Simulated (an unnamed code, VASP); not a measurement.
**Te (Tellurium): VASP beside the unnamed code**

Aim: how closely do two programs agree when they are given the same cell, functional and k mesh? The structure shown is the end of the unnamed-code relaxation below.

Program: the unnamed code. Level of theory: plane waves, with VASP 6.6.1 beside it; PBEsol. Results are calculated unless marked as measured.

## (1) The structure

Symmetry: P3_121, No. 152, trigonal system. Conventional cell: a = 4.273 Å, b = 4.273 Å, c = 6.003 Å, α = 90.00°, β = 90.00°, γ = 120.00°. Te has 2 Te at 2.91 Å nearest.

As a file:

```cif
data_structure
_symmetry_space_group_name_H-M 'P 1'
_symmetry_Int_Tables_number 1
_cell_length_a 4.2732
_cell_length_b 4.2732
_cell_length_c 6.0033
_cell_angle_alpha 90.000
_cell_angle_beta 90.000
_cell_angle_gamma 120.000
_cell_volume 94.93
loop_
_atom_site_label
_atom_site_type_symbol
_atom_site_fract_x
_atom_site_fract_y
_atom_site_fract_z
_atom_site_occupancy
Te1 Te 0.28576 0.00000 0.33333 1
Te2 Te 0.00000 0.28576 0.66667 1
Te3 Te 0.71424 0.71424 0.00000 1
```

## (2) the unnamed code: relaxation, PBEsol

The unnamed code runs on its PAW soft_1 files.

This run makes the geometry at which the two programs are then compared.

input.yaml reads:

```yaml
crystal:
  lattice:
    - [4.2731749862, 0.0, 0.0]
    - [-2.1365874931, 3.7006780929, 0.0]
    - [0.0, 0.0, 5.958963622]
  atoms:
    - { symbol: Te, position: [0.2837864627, 0.0, 0.3333333333] }
    - { symbol: Te, position: [0.0, 0.2837864627, 0.6666666667] }
    - { symbol: Te, position: [0.7162135373, 0.7162135373, 0.0] }
kpoints:
  mp_grid: { grid: [12, 12, 8] }
hamiltonian:
  xc: pbesol
  pseudopotentials: { kind: paw, paw: { folder: soft_1 }, xc_functional: pbe }
scf:
  occupations: { method: methfessel_paxton, width: 0.2 }
output:
  forces: true
  stress: true
  eigenvalues: true
relax:
  adjacent_minimum: "off"
  f_tol: 0.001
  max_steps: 60
  cell: { stress_tol: 0.01, fix: [a, b, gamma] }
```

Run with:

```sh
$ dft run input.yaml --threads 4 --pin off --max-ram 10240MiB --backend cpu --events-out ev --progress --plain --runs-dir out
```

Numbers of over 12 decimals in the logs are rounded to 6 here.

What it wrote:

```text
Engine: dft, x86_64-unknown-linux-gnu
Pseudopotentials: kind: paw
Pseudopotential: Te, paw, valence charge 16, recommended cutoff 420 eV (normal), soft_1/Te.paw
Functional definition: PBEsol
  exchange = pbesol_x
  correlation = pbesol_c
Crystal: 3 atoms, lattice volume = 94.233 Å³
Basis set: ecut = 420 eV, 1861 PW (Γ), exchange–correlation on 60×60×80 points (8 copies of the dense FFT grid, shifted against one another)
Bands: 29, of which v1, the nominal top of the filled ones, is band 24 counted from 1 (23 counted from 0)
Symmetry: 6 space group operations
Space group: P3121 (ITA 152), of the structure as read, at distance tolerance 4.6e-5 Å
k-points: 131 of 1152 (time reversal used)
Non-local potential: Te, projectors of the file, l = 0: 2, l = 1: 2, l = 2: 2, l = 3: 1
PAW form: soft (Blöchl's): semilocal exchange-correlation on the pseudo side does not see the compensation charge
PAW frozen core: Te, regenerated for the run's functional, and the local potential with it (the file was generated under x = pbe(κ = 0.804, μ = 0.219515), c = pbe(β = 0.066725))
PAW one-centre angular grid: Te, 590 points (default); XC on 64 Gauss nodes
Initial density: superposition of atomic densities (chi_scale 0.1, normalization cell)
Initial wavefunctions: pseudopotential atomic-orbital guess
Functional: x = pbesol(κ = 0.804, μ = 0.123457), c = pbesol(β = 0.046)
SCF iter   1: F=—  HF=-20704.821592 eV  |F-HF|=—  |Δ(HF+E_count)|=         —  Δρ=1.43e-2  dr2=1.39e-1  ethr=3.10e-3  ⟨swp⟩=8.5  Hψ=18701  notcnv=0
preconditioner: auto → Resta (q_TF=auto, 2.438 Å⁻¹)  ε∞=4.4  [insulator: Δε(μ)=0.274 eV  Ē_g=8.778 eV  σ=0.200 eV  W_gap=0.77  n_scr=22 (ndim 8)  ℏωp=16.2 eV  f_vac=0.001  D(μ)=-0.04/eV (n_scr^D=0)  ε∞_Penn≈4.4]
SCF iter   2: F=—  HF=-20704.802938 eV  |F-HF|=—  |Δ(HF+E_count)|=   1.87e-2  S|Δr|=    0.00e0  Δρ=8.31e-3  dr2=4.60e-2  ethr=2.90e-4  ⟨swp⟩=1.0  Hψ=4852  notcnv=0  defer=1
SCF iter   3: F=—  HF=-20704.795909 eV  |F-HF|=—  |Δ(HF+E_count)|=   7.03e-3  S|Δr|=    0.00e0  Δρ=6.56e-4  dr2=3.68e-4  ethr=9.58e-5  ⟨swp⟩=2.0  Hψ=5364  notcnv=0  defer=1
SCF iter   4: F=—  HF=-20704.796034 eV  |F-HF|=—  |Δ(HF+E_count)|=   1.25e-4  S|Δr|=    0.00e0  Δρ=2.12e-4  dr2=4.40e-5  ethr=7.66e-7  ⟨swp⟩=2.0  Hψ=6921  notcnv=0  defer=1
SCF iter   5: F=—  HF=-20704.796049 eV  |F-HF|=—  |Δ(HF+E_count)|=   1.50e-5  S|Δr|=    0.00e0  Δρ=7.40e-5  dr2=7.16e-6  ethr=9.16e-8  ⟨swp⟩=2.0  Hψ=6722  notcnv=0  defer=1
SCF iter   6: F=—  HF=-20704.796051 eV  |F-HF|=—  |Δ(HF+E_count)|=   2.66e-6  S|Δr|=    0.00e0  Δρ=1.66e-5  dr2=3.02e-7  ethr=1.49e-8  ⟨swp⟩=3.0  Hψ=7415  notcnv=0  defer=1
SCF iter   7: F=-20704.796052 eV  HF=-20704.796052 eV  |F-HF|=6.31e-9  |Δ(HF+E_count)|=   3.11e-7  S|Δr|=    0.00e0  Δρ=2.45e-6  dr2=5.45e-9  ethr=2.08e-10  ⟨swp⟩=9.3  Hψ=18846  notcnv=0
SCF 1 converged in 7 iterations: F = -20704.796052 eV  dr2 = 5.45e-9
  greatest PAW one-centre occupation: 0.998 electrons in one spin orbital (limit 2), on the Te atom at site 2 (counted from 0), in its partial waves of l = 2
relax step   1: F+E_penalty+E_count = -20704.79605158 eV  Δ(F+E_penalty+E_count) = +0.000e0 eV  max|allowed force component| = 7.165e-2 eV/Å  Δτ_max = 0.0000 Å  P = +0.999 GPa  Ω = 94.233 Å³  fix = [a, b, gamma]  reactions: a +0.977, b +0.977 GPa  (7 SCF iters, dr2 threshold 1.00e-7 eV, accepted)
[...]
relax step   4: F+E_penalty+E_count = -20704.79893085 eV  Δ(F+E_penalty+E_count) = +9.439e-5 eV  max|allowed force component| = 1.726e-2 eV/Å  Δτ_max = 0.0070 Å  P = +0.296 GPa  Ω = 94.807 Å³  energy of the carried Pulay correction = -1.206e-4 eV  fix = [a, b, gamma]  (5 SCF iters, dr2 threshold 3.32e-9 eV, rejected (line search))
[...]
relax step   5: F+E_penalty+E_count = -20704.79905674 eV  Δ(F+E_penalty+E_count) = -3.150e-5 eV  max|allowed force component| = 2.070e-4 eV/Å  Δτ_max = 0.0016 Å  P = +0.294 GPa  Ω = 94.934 Å³  energy of the carried Pulay correction = -1.471e-4 eV  fix = [a, b, gamma]  reactions: a +0.443, b +0.443 GPa  (8 SCF iters, accepted)
[...]
relax step   6: F+E_penalty+E_count = -20704.79920898 eV  Δ(F+E_penalty+E_count) = -1.522e-4 eV  max|allowed force component| = 1.838e-4 eV/Å  Δτ_max = 0.0000 Å  P = +0.294 GPa  Ω = 94.934 Å³  fix = [a, b, gamma]  reactions: a +0.443, b +0.443 GPa  stress off target by 3.20e-3 GPa on what of the cell is left free  SCF on the basis re-selected at this cell (its energy is not comparable with the rows above)  (5 SCF iters)
basis re-selected at this cell: Δ(F+E_penalty+E_count) = -1.522e-4 eV, ΔP = -0.000 GPa vs the last step (what re-selecting the basis moved, of the pressure what is left beyond the Pulay correction that the steps carried, after the strain that the cell walked since its last selection, with what the two solves' SCF thresholds leave and, on support functions, any second-order correction that the steps lacked; it is no measure of the basis error at this ecutwfc). The dense FFT grid was sized anew with the basis: this SCF ran on 30×30×45 points, the steps before it on 30×30×40, so part of this shift can come from that change (see relax.cell in the input reference). [rest of the remark cut]
SCF converged after 5 iterations
Stability not checked: this state was not tested for a lower state beside it, because cold or Methfessel-Paxton smearing, or corrected tetrahedra, fill the levels in a way that the test cannot read (fill_not_monotonic; see scf.lower_state_search)
Free energy (F): -20704.799209 eV
Harris-Foulkes:  -20704.799209 eV  (|F-HF|=7.28e-12)
Internal energy: -20704.802657 eV  (E = F + TS)
E sigma→0 (E₀):  -20704.800071 eV
Entropy (-TS):   0.003448 eV (1.149 meV/atom)
Fermi energy:    9.765834 eV
Step filling:    the computed levels leave a gap of 0.0000 eV = 0.0 smearing widths at the electron count; against every level under it full and every level over it empty, smearing changes F+E_penalty+E_count by +0.419 meV and its σ→0 estimate by -0.443 meV
--- Per-component energies (eV) ---
  E_band       = -757.704334
  E_kinetic    = 517.071586
  E_local      = -4686.906047  (includes V_loc(G=0)·N_el)
  E_nonlocal   = 200.693778
  E_hartree    = 2347.524147
  E_xc         = -366.203065
  E_vxc        = -307.522289  (∫ρ·V_xc dr)
  E_paw        = -13773.476118  (= ΣΔE_a)
  E_vpaw       = -1176.089897  (= ΣTr[D̂ρ^β])
  E_aug_tail   = 0.000250  (compensation charges beyond the density's cutoff)
  E_ewald      = -4944.631621
  E_core_change = 1.124434  (= ΣΔE_core)
  E_smearing   = 0.003448  (= −TS)
  E_closure    = 0.000000  (closes the sum)
  Σ components = -20704.799209   (vs F -20704.799209, Δ=0.00e0)
--- Forces (eV/Å), atoms counted from 1 ---
  atom   1  Te     0.00018376    -0.00000000    -0.00000000
  atom   2  Te    -0.00009188     0.00015914     0.00000000
  atom   3  Te    -0.00009188    -0.00015914     0.00000000
  max |Σ_I F_I| component: 1.02e-16 eV/Å
--- Stress (GPa, compression-positive) ---
        0.442605       0.000000       0.000000
        0.000000       0.442605       0.000000
        0.000000       0.000000      -0.003197
  P = ⅓ Tr σ = 0.2940 GPa (2.940 kbar)
--- Band table (eV; the first three rows and the last of 131) ---
  k-point 0: bands = [... 20 lower, 7.1780, 7.9779, 7.9779, 8.6085, 10.7392, 10.7392, 11.4948, 14.5159, ... 1 higher]
  k-point 1: bands = [... 20 lower, 7.3251, 8.0448, 8.1676, 8.6375, 10.6057, 10.6284, 11.3244, 14.0554, ... 1 higher]
  k-point 2: bands = [... 20 lower, 7.2888, 8.2277, 8.5154, 8.7230, 10.3151, 10.3642, 10.9173, 13.6596, ... 1 higher]
  k-point 130: bands = [... 20 lower, 4.2410, 8.8184, 9.6544, 9.7096, 9.7096, 10.5856, 10.5856, 15.8100, ... 1 higher]
--- Relaxed structure (5 steps of the walk, 4 accepted, 1 SCFs on fresh bases) ---
  F+E_penalty+E_count = -20704.79920898 eV   max|allowed force component| = 1.838e-4 eV/Å   (the final SCF, on the basis selected at the relaxed cell)
  cell:  # Å, volume = 94.9338 Å³
    - [4.273175, 0, 3.5286259596263225e-18]
    - [-2.136587, 3.700678, -1.764312979813161e-18]
    - [4.920686327348006e-18, 0, 6.003285]
  atoms:
    - { symbol: Te, position: [0.285765, -1.367211632915753e-19, 0.333333] }
    - { symbol: Te, position: [-7.676862197649475e-19, 0.285765, 0.666667] }
    - { symbol: Te, position: [0.714235, 0.714235, 0] }
```

Elapsed: 1.7 min, on 4 threads of Intel Xeon at 2.50GHz (Skylake/Cascade Lake), shared host; peak memory 0.61 GiB.

## (3) VASP: single point, PBEsol

The same cell, functional, mesh and smearing now go to VASP, with its own data sets.

Lines of VASP's logs that name or quote its potential files are left out.

INCAR reads:

```
SYSTEM = Te
PREC = Accurate
ENCUT = 500
EDIFF = 1E-06
NELM = 120
ISMEAR = 1
SIGMA = 0.2
LREAL = .FALSE.
ALGO = Normal
GGA = PS
NBANDS = 15
LORBIT = 11
LWAVE = .FALSE.
LCHARG = .FALSE.
ISIF = 2
LASPH = .TRUE.
GGA_COMPAT = .FALSE.
KPAR = 2
```

POSCAR reads:

```
Te
1.0
    4.2731749862      0.0000000000      0.0000000000
   -2.1365874931      3.7006780929      0.0000000000
    0.0000000000      0.0000000000      6.0032852242
Te
3
Direct
    0.2857646842      0.0000000000      0.3333333333
    0.0000000000      0.2857646842      0.6666666667
    0.7142353158      0.7142353158      0.0000000000
```

KPOINTS reads:

```
Automatic mesh
0
Gamma
12 12 8
0 0 0
```

The projector-augmented-wave data sets are Te (PBE family, release 64).

Run with:

```sh
$ mpirun -np 2 vasp_std
```

What it wrote:

```text
[banner, memory and clock lines left out]
running    2 mpi-ranks, on    1 nodes
 distrk:  each k-point on    1 cores,    2 groups
 distr:  one band on    1 cores,    1 groups

 POSCAR found type information on POSCAR Te
 POSCAR found :  1 types and       3 ions
|                                                                             |
|               ----> ADVICE to this user running VASP <----                  |
|                                                                             |
|     You enforced a specific xc type in the INCAR file but a different       |
|     [... a line on the potential file left out ...]
|     I HOPE YOU KNOW WHAT YOU ARE DOING!                                     |
|                                                                             |

 LDA part: xc-table for (Slater+PW92), standard interpolation
 POSCAR, INCAR and KPOINTS ok, starting setup
 FFT: planning ... GRIDC
 FFT: planning ... GRID_SOFT
 FFT: planning ... GRID
 WAVECAR not read
 entering main loop
       N       E                     dE             d eps       ncg     rms          rms(c)
DAV:   1     0.712233387652E+02    0.71223E+02   -0.64894E+03  3930   0.939E+02
DAV:   2    -0.594575261682E+01   -0.77169E+02   -0.73368E+02  5361   0.139E+02
DAV:   3    -0.105229386532E+02   -0.45772E+01   -0.45465E+01  4630   0.386E+01
DAV:   4    -0.105989681971E+02   -0.76030E-01   -0.76015E-01  5780   0.586E+00
DAV:   5    -0.105999967360E+02   -0.10285E-02   -0.10285E-02  5085   0.604E-01    0.137E+01
DAV:   6    -0.105839823305E+02    0.16014E-01   -0.11266E-02  5064   0.642E-01    0.854E+00
DAV:   7    -0.105785779972E+02    0.54043E-02   -0.23479E-02  4574   0.918E-01    0.236E-01
DAV:   8    -0.105782169243E+02    0.36107E-03   -0.39590E-03  4483   0.362E-01    0.114E-01
DAV:   9    -0.105782297430E+02   -0.12819E-04   -0.10647E-04  5662   0.711E-02    0.754E-02
DAV:  10    -0.105782299485E+02   -0.20549E-06   -0.10290E-05  4996   0.207E-02    0.877E-03
DAV:  11    -0.105782286375E+02    0.13110E-05   -0.32936E-06  4812   0.107E-02    0.339E-03
DAV:  12    -0.105782287339E+02   -0.96433E-07   -0.27666E-07  2763   0.331E-03
   1 F= -.10578229E+02 E0= -.10579282E+02  d E =0.316073E-02
```

OUTCAR, selected parts (step 3):

```text
ion  position               nearest neighbor table
   1  0.286  0.000  0.333-   3 2.91   2 2.91   3 3.33   3 3.33   2 3.33   2 3.33
   2  0.000  0.286  0.667-   3 2.91   1 2.91   3 3.33   3 3.33   1 3.33   1 3.33
   3  0.714  0.714  0.000-   1 2.91   2 2.91   1 3.33   2 3.33   2 3.33   1 3.33

  LATTYP: Found a hexagonal cell.
 ALAT       =     4.2731749862
 C/A-ratio  =     1.4048769928

 Subroutine GETGRP returns: Found  6 space group operations
 (whereof  2 operations were pure point group operations)

The static configuration has the point symmetry C_2 .
 The point group associated with its full space group is D_3 .

 Found    131 irreducible k-points:

   k-points           NKPTS =    131   k-points in BZ     NKDIM =    131   number of bands    NBANDS=     15

   dimension x,y,z NGX =    32 NGY =   32 NGZ =   48
   dimension x,y,z NGXF=    64 NGYF=   64 NGZF=   96

   ENCUT  =  500.0 eV  36.75 Ry    6.06 a.u.   7.79  7.79 10.95*2*pi/ulx,y,z

   NELECT =      18.0000    total number of electrons

 k-points in reciprocal lattice and weights: Automatic mesh
   0.00000000  0.00000000  0.00000000       0.001
   0.08333333  0.00000000  0.00000000       0.005
   0.16666667  0.00000000  0.00000000       0.005
   0.25000000  0.00000000  0.00000000       0.005
   0.33333333  0.00000000  0.00000000       0.005
   0.41666667  0.00000000  0.00000000       0.005
   0.50000000  0.00000000  0.00000000       0.003
   0.08333333  0.08333333  0.00000000       0.005
   0.16666667  0.08333333  0.00000000       0.010
[...]
0.33333333  0.25000000  0.50000000       0.010
   0.33333333  0.33333333  0.50000000       0.002

 average (electrostatic) potential at core
       1 -88.1191       2 -88.1191       3 -88.1191

 E-fermi :   6.6146

 k-point     1 :       0.0000    0.0000    0.0000
  band No.  band energies     occupation
    ...
      5       4.1770      2.00000
      6       4.1770      2.00000
      7       4.9681      2.00000
      8       4.9681      2.00000
      9       5.6034      2.00000
     10       7.7286     -0.00000
     11       7.7286     -0.00000
     12       8.4899     -0.00000
     13      11.4716      0.00000
     14      11.4716      0.00000
    ...

 k-point     2 :       0.0833    0.0000    0.0000
  band No.  band energies     occupation
    ...
      5       3.7533      2.00000
      6       3.9537      2.00000
      7       5.2688      2.00000
      8       5.4657      2.00000
      9       5.9648      2.00004
     10       7.4245     -0.00000
     11       7.6546     -0.00000
     12       8.3214     -0.00000
     13      11.2961      0.00000
     14      11.4563      0.00000
    ...

 k-point     3 :       0.1667    0.0000    0.0000
  band No.  band energies     occupation
    ...
      5       3.1633      2.00000
      6       3.5810      2.00000
      7       5.6537      2.00000
      8       5.7806      2.00000
      9       6.0975      2.00157
     10       7.4103     -0.00000
     11       7.4908     -0.00000
     12       8.1004     -0.00000
     13      10.6923      0.00000
     14      11.5951      0.00000
    ...

  Total        0.2876680      0.2876680      0.0399571     -0.0000000      0.0000000      0.0000000
  in kB        4.8549094      4.8549094      0.6743472     -0.0000000      0.0000000      0.0000000
  external PRESSURE =       3.4613886 kB  Pullay stress =       0.0000000 kB

  energy-cutoff  :      500.00
  volume of cell :       94.93
      direct lattice vectors                 reciprocal lattice vectors
     4.273174986  0.000000000  0.000000000     0.234018032  0.135110374  0.000000000
    -2.136587493  3.700678093  0.000000000     0.000000000  0.270220747  0.000000000
     0.000000000  0.000000000  6.003285224     0.000000000  0.000000000  0.166575460

 POSITION                                       TOTAL-FORCE (eV/Angst)
 -----------------------------------------------------------------------------------
      1.22112      0.00000      2.00110         0.017107     -0.000000     -0.000000
     -0.61056      1.05752      4.00219        -0.008553      0.014815      0.000000
      1.52603      2.64315      0.00000        -0.008553     -0.014815     -0.000000
 -----------------------------------------------------------------------------------
    total drift:                               -0.000000     -0.000000      0.000000

  FREE ENERGIE OF THE ION-ELECTRON SYSTEM (eV)
  ---------------------------------------------------
  free  energy   TOTEN  =       -10.5782287339 eV

  energy  without entropy=      -10.5813894629  energy(sigma->0) =      -10.57928231

 total charge
# of ion       s       p       d       tot
------------------------------------------
    1        1.439   1.798   0.048   3.285
    2        1.439   1.798   0.048   3.285
    3        1.439   1.798   0.048   3.285
--------------------------------------------------
tot          4.317   5.395   0.143   9.856

[... 3 further parts left out ...]
```

The run ends at a pressure of 0.35 GPa, with forces up to 0.017 eV/Å.

## (4) Differences

Known differences besides the potentials themselves: the data sets hold 48 valence electrons in the unnamed code (on its PAW soft_1 files) and 18 in VASP; the cutoff is 420 eV in the unnamed code and 500 eV in VASP; the unnamed code makes its cores anew for this functional, VASP keeps those of its PBE data sets; the unnamed code's pressure holds a Pulay correction, VASP's none. Total energies have different zeros and are not compared.

Both answers:

| quantity | unnamed code | VASP | difference |
| --- | --- | --- | --- |
| pressure (GPa) | 0.29 | 0.35 | -0.05 |

The largest component of a force difference here is 17 meV/Å.

## (5) What came out

```yaml
difference_in_pressure_single_point_pbesol: -0.052 GPa
r_m_s_force_difference_single_point_pbesol: 9.8 meV/Å
```

**Reading.** The r.m.s. force difference is 9.8 meV/Å (single point, PBEsol), within the 12 meV/Å picked in this series as the mark of a large difference. The data sets hold unlike numbers of valence electrons (48 in the unnamed code and 18 in VASP), so part of the differences may come from the potentials. Such differences can come from data sets, numerical settings and the points named under the comparisons, not from the functional's error against experiment.

[Lines on the potential files, build, host, timing and source positions are cut from VASP's logs without a mark.]

[Logs are printed without paths, hosts, clocks, repeated set-up lines and the standing remarks that a program may print on its own settings, such as how far it seeks lower states.]

[Hosts, paths, dates, database ids (printed as entryN), source tags and the programs' standing remarks are cut or masked in the printed files.]

[VASP runs that did not converge can be left out without a line of their own.]
